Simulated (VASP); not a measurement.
# Sr (P6/mmm) in VASP: single point with r2SCAN

Aim: the single point of Sr with r2SCAN.

All numbers are computed with VASP 6.6.1; they aren't measurements. Logs are shortened: lines on timing, memory, paths and dates and some standing lists are left out, and cuts for length are marked.

### Step 1. The cell of the first run

It takes space group P6/mmm (No. 191, hexagonal). Conventional cell: a = 10.983 Å, b = 10.983 Å, c = 4.480 Å, α = 90.00°, β = 90.00°, γ = 120.00°. Within 5.9 Å of Sr (site symmetry 6/mmm) lie 2 Sr at 4.48 Å.

This isn't the form of Sr at room conditions, which is fcc.

### Step 2. Single point, r2SCAN

POSCAR reads:

```
Sr
1.0
   10.9826000026      0.0000000000      0.0000000000
   -5.4913000013      9.5112106018      0.0000000000
    0.0000000000      0.0000000000      4.4801279782
Sr
1
Direct
    0.0000000000      0.0000000000      0.0000000000
```

INCAR.step1 reads:

```
SYSTEM = Sr
PREC = Accurate
ENCUT = 520
ISMEAR = 0
SIGMA = 0.01
LREAL = .False.
LASPH = .True.
NELM = 80
NBANDS = 11
GGA = PE
ALGO = Normal
EDIFF = 1E-4
LWAVE = .True.
LCHARG = .False.
```

INCAR.step2 reads:

```
SYSTEM = Sr
PREC = Accurate
ENCUT = 520
EDIFF = 1E-6
ISMEAR = 0
SIGMA = 0.01
LREAL = .False.
LASPH = .True.
NELM = 80
ALGO = Normal
ISIF = 2
LWAVE = .False.
LCHARG = .True.
METAGGA = R2SCAN
LMIXTAU = .True.
LELF = .True.
LVHAR = .True.
NBANDS = 11
ISTART = 1
```

KPOINTS reads:

```
Automatic mesh
0
Gamma
  6 6 8
  0 0 0
```

Potentials or basis: VASP PAW PBE potentials, release 64 (Sr_sv).

Started as:

```sh
> cat potpaw_PBE.64/Sr_sv/POTCAR > POTCAR
> cp INCAR.step1 INCAR
> mpirun -np 1 vasp_std > vasp.out
> cp INCAR.step2 INCAR
> mpirun -np 1 vasp_std > vasp.out
```

OUTCAR:

```text
SYSTEM = Sr
   PREC = Accurate
   ENCUT = 520
   EDIFF = 1E-6
   ISMEAR = 0
   LREAL = .False.
   LASPH = .True.
   NELM = 80
   ISIF = 2
   METAGGA = R2SCAN
   ISTART = 1

 ion  position               nearest neighbor table
   1  0.000  0.000  0.000-

  LATTYP: Found a hexagonal cell.
 ALAT       =    10.9826000026
 C/A-ratio  =     0.4079296321

  Lattice vectors:

 A1 = (  10.9826000026,   0.0000000000,   0.0000000000)
 A2 = (  -5.4913000013,   9.5112106018,   0.0000000000)
 A3 = (   0.0000000000,   0.0000000000,   4.4801279782)

Analysis of symmetry for initial positions (statically):
=====================================================================
 Subroutine PRICEL returns:
 Original cell was already a primitive cell.

 Routine SETGRP: Setting up the symmetry group for a
 hexagonal supercell.

 Subroutine GETGRP returns: Found 24 space group operations
 (whereof 24 operations were pure point group operations)
 out of a pool of 24 trial point group operations.

The static configuration has the point symmetry D_6h.

Analysis of symmetry for dynamics (positions and initial velocities):
=====================================================================
 Subroutine PRICEL returns:
 Original cell was already a primitive cell.

 Routine SETGRP: Setting up the symmetry group for a
 hexagonal supercell.

 Subroutine GETGRP returns: Found 24 space group operations
 (whereof 24 operations were pure point group operations)
 out of a pool of 24 trial point group operations.

The dynamic configuration has the point symmetry D_6h.

 Subroutine INISYM returns: Found 24 space group operations
 (whereof 24 operations are pure point group operations),
 and found     1 'primitive' translations

----------------------------------------------------------------------------------------

                                     Primitive cell

  volume of cell :     467.9844

  direct lattice vectors                    reciprocal lattice vectors
    10.982600003  0.000000000  0.000000000     0.091053120  0.052569544  0.000000000
    -5.491300001  9.511210602  0.000000000     0.000000000  0.105139087  0.000000000
     0.000000000  0.000000000  4.480127978     0.000000000  0.000000000  0.223207909

  length of vectors
    10.982600003 10.982600003  4.480127978     0.105139087  0.105139087  0.223207909

  position of ions in fractional coordinates (direct lattice)
     0.000000000  0.000000000  0.000000000

  ion indices of the primitive-cell ions
   primitive index   ion index
                 1           1

[... 78 lines left out ...]
   ISYM   =      2    0-nonsym 1-usesym 2-fastsym
   POTIM  = 0.5000    time-step for ionic-motion
   TEBEG  =    0.0;   TEEND  =   0.0 temperature during run
   PSTRESS=    0.0 pullay stress
   NELECT =      10.0000    total number of electrons
   NUPDOWN=      -1.0000    fix difference up-down
   EMIN   =  10.00;   EMAX   =-10.00  energy-range for DOS
   EFERMI =   0.00;   METHOD = LEGACY
   ISMEAR =     0;   SIGMA  =   0.01  broadening in eV -4-tet -1-fermi 0-gaus
   EFERMI_NEDOS =   21; number of points for ismear=-14 and -15
   IALGO  =     38    algorithm
   IMIX   =      4    mixing-type and parameters
     AMIX     =   0.40;   BMIX     =  1.00
     AMIX_MAG =   1.60;   BMIX_MAG =  1.00
  volume/ion in A,a.u.               =     467.98      3158.11
  Fermi-wavevector in a.u.,A,eV,Ry     =   0.454288  0.858479  2.807935  0.206377
  Thomas-Fermi vector in A             =   1.437207
   LORBIT       =      0    0 simple, 1 ext, 2 COOP (PROOUT), +10 PAW based schemes
   METAGGA = R2SCAN    functional components
   LHFCALC =     F    Hartree Fock is set to
   AEXX    =    0.0000 exact exchange contribution
   IVDW    =     0    specifies the selected vdW correction
   LEPSILON=     F    determine dielectric tensor
   LRPA    =     F    only Hartree local field effects (RPA)
 non-spin polarized calculation
 Gauss-broadening in eV      SIGMA  =   0.01
  energy-cutoff  :      520.00
  volume of cell :      467.98
 maximum number of plane-waves:     12626
 NGX is ok and might be reduce to    84
   NGX = 41   NGY = 41   NGZ = 17

 number of electron      10.0000000 magnetization

 Free energy of the ion-electron system (eV)
  ---------------------------------------------------
  ext. energy  EPLUGINS =         0.00000000
  ---------------------------------------------------
  free energy    TOTEN  =       -13.54894780 eV

  energy without entropy =      -13.54894780  energy(sigma->0) =      -13.54894780

 E-fermi :  -1.4538     XC(G=0):  -2.0779

 val. band max:       -1.5364933518   @ k =   0.3333   0.3333   0.5000
 cond. band min:      -1.3756337858   @ k =   0.0000   0.0000   0.5000
 fundamental gap:      0.1608595660
 Fermi energy:        -1.4537996114

 k-point     1 :       0.0000    0.0000    0.0000
  band No.  band energies     occupation
      1     -41.4082      2.00000
      2     -22.7518      2.00000
      3     -22.7518      2.00000
      4     -22.5913      2.00000
      5      -3.7695      2.00000
      6      -1.0298      0.00000
      7      -1.0298      0.00000
      8      -0.9052      0.00000
      9      -0.4751      0.00000
     10      -0.4751      0.00000
     11       0.7963      0.00000
[... 309 lines left out ...]
 k-point    24 :       0.3333    0.0000    0.3750
  band No.  band energies     occupation
      1     -41.4061      2.00000
      2     -22.7470      2.00000
      3     -22.7470      2.00000
      4     -22.6434      2.00000
      5      -2.3406      2.00000
      6      -0.9692      0.00000
      7      -0.9535      0.00000
      8      -0.7335      0.00000
      9      -0.0016      0.00000
     10       0.0172      0.00000
     11       0.6271      0.00000

 [... further k-points ...]

------------------------ aborting loop because EDIFF is reached ----------------------------------------

  FORCE on cell =-STRESS in cart. coord.  units (eV):
  Direction    XX          YY          ZZ          XY          YZ          ZX
  --------------------------------------------------------------------------------------
  -------------------------------------------------------------------------------------
  Total       -0.0064081     -0.0064081      0.2729530      0.0000000      0.0000000      0.0000000
  in kB       -0.0219386     -0.0219386      0.9344737      0.0000000      0.0000000      0.0000000
  external PRESSURE =       0.2968655 kB  Pullay stress =       0.0000000 kB

 VOLUME and BASIS-vectors are now :
 -----------------------------------------------------------------------------
  energy-cutoff  :      520.00
  volume of cell :      467.98
      direct lattice vectors                 reciprocal lattice vectors
    10.982600003  0.000000000  0.000000000     0.091053120  0.052569544  0.000000000
    -5.491300001  9.511210602  0.000000000     0.000000000  0.105139087  0.000000000
     0.000000000  0.000000000  4.480127978     0.000000000  0.000000000  0.223207909

 POSITION                                       TOTAL-FORCE (eV/Angst)
 -----------------------------------------------------------------------------------
      0.00000      0.00000      0.00000        -0.000000      0.000000      0.000000
 -----------------------------------------------------------------------------------
    total drift:                               -0.000000     -0.000000      0.000000

  FREE ENERGIE OF THE ION-ELECTRON SYSTEM (eV)
  ---------------------------------------------------
  free  energy   TOTEN  =       -13.5489478013 eV

  energy  without entropy=      -13.5489478013  energy(sigma->0) =      -13.54894780
```

Wall time 22 min (1 thread of Intel Xeon Platinum 8259CL at 2.50GHz (Skylake/Cascade Lake), shared host); peak memory 0.73 GiB.

Results:

```
Free energy : -13.5489 eV
Pressure    : 0.0 GPa
```

Stress tensor (GPa, compression positive):
```
0.00 0.00 0.00
0.00 0.00 0.00
0.00 0.00 0.09
```

Levels at points of the mesh, in eV from the Fermi level:
```tsv
k point	band 2	band 3	band 4	band 5	band 6	band 7	band 8	band 9
(0.00, 0.00, 0.00)	-21.30	-21.30	-21.14	-2.32	0.42	0.42	0.55	0.98
(0.50, 0.00, 0.00)	-21.30	-21.30	-21.14	-2.31	0.27	0.39	0.61	0.97
(0.00, 0.00, 0.50)	-21.29	-21.29	-21.20	-0.10	0.08	0.49	0.49	1.56
(0.50, 0.00, 0.50)	-21.29	-21.29	-21.20	-0.08	0.09	0.48	0.49	1.56
```

Caveat: the PAW data sets were made with another functional, which shifts forces and pressure a little.
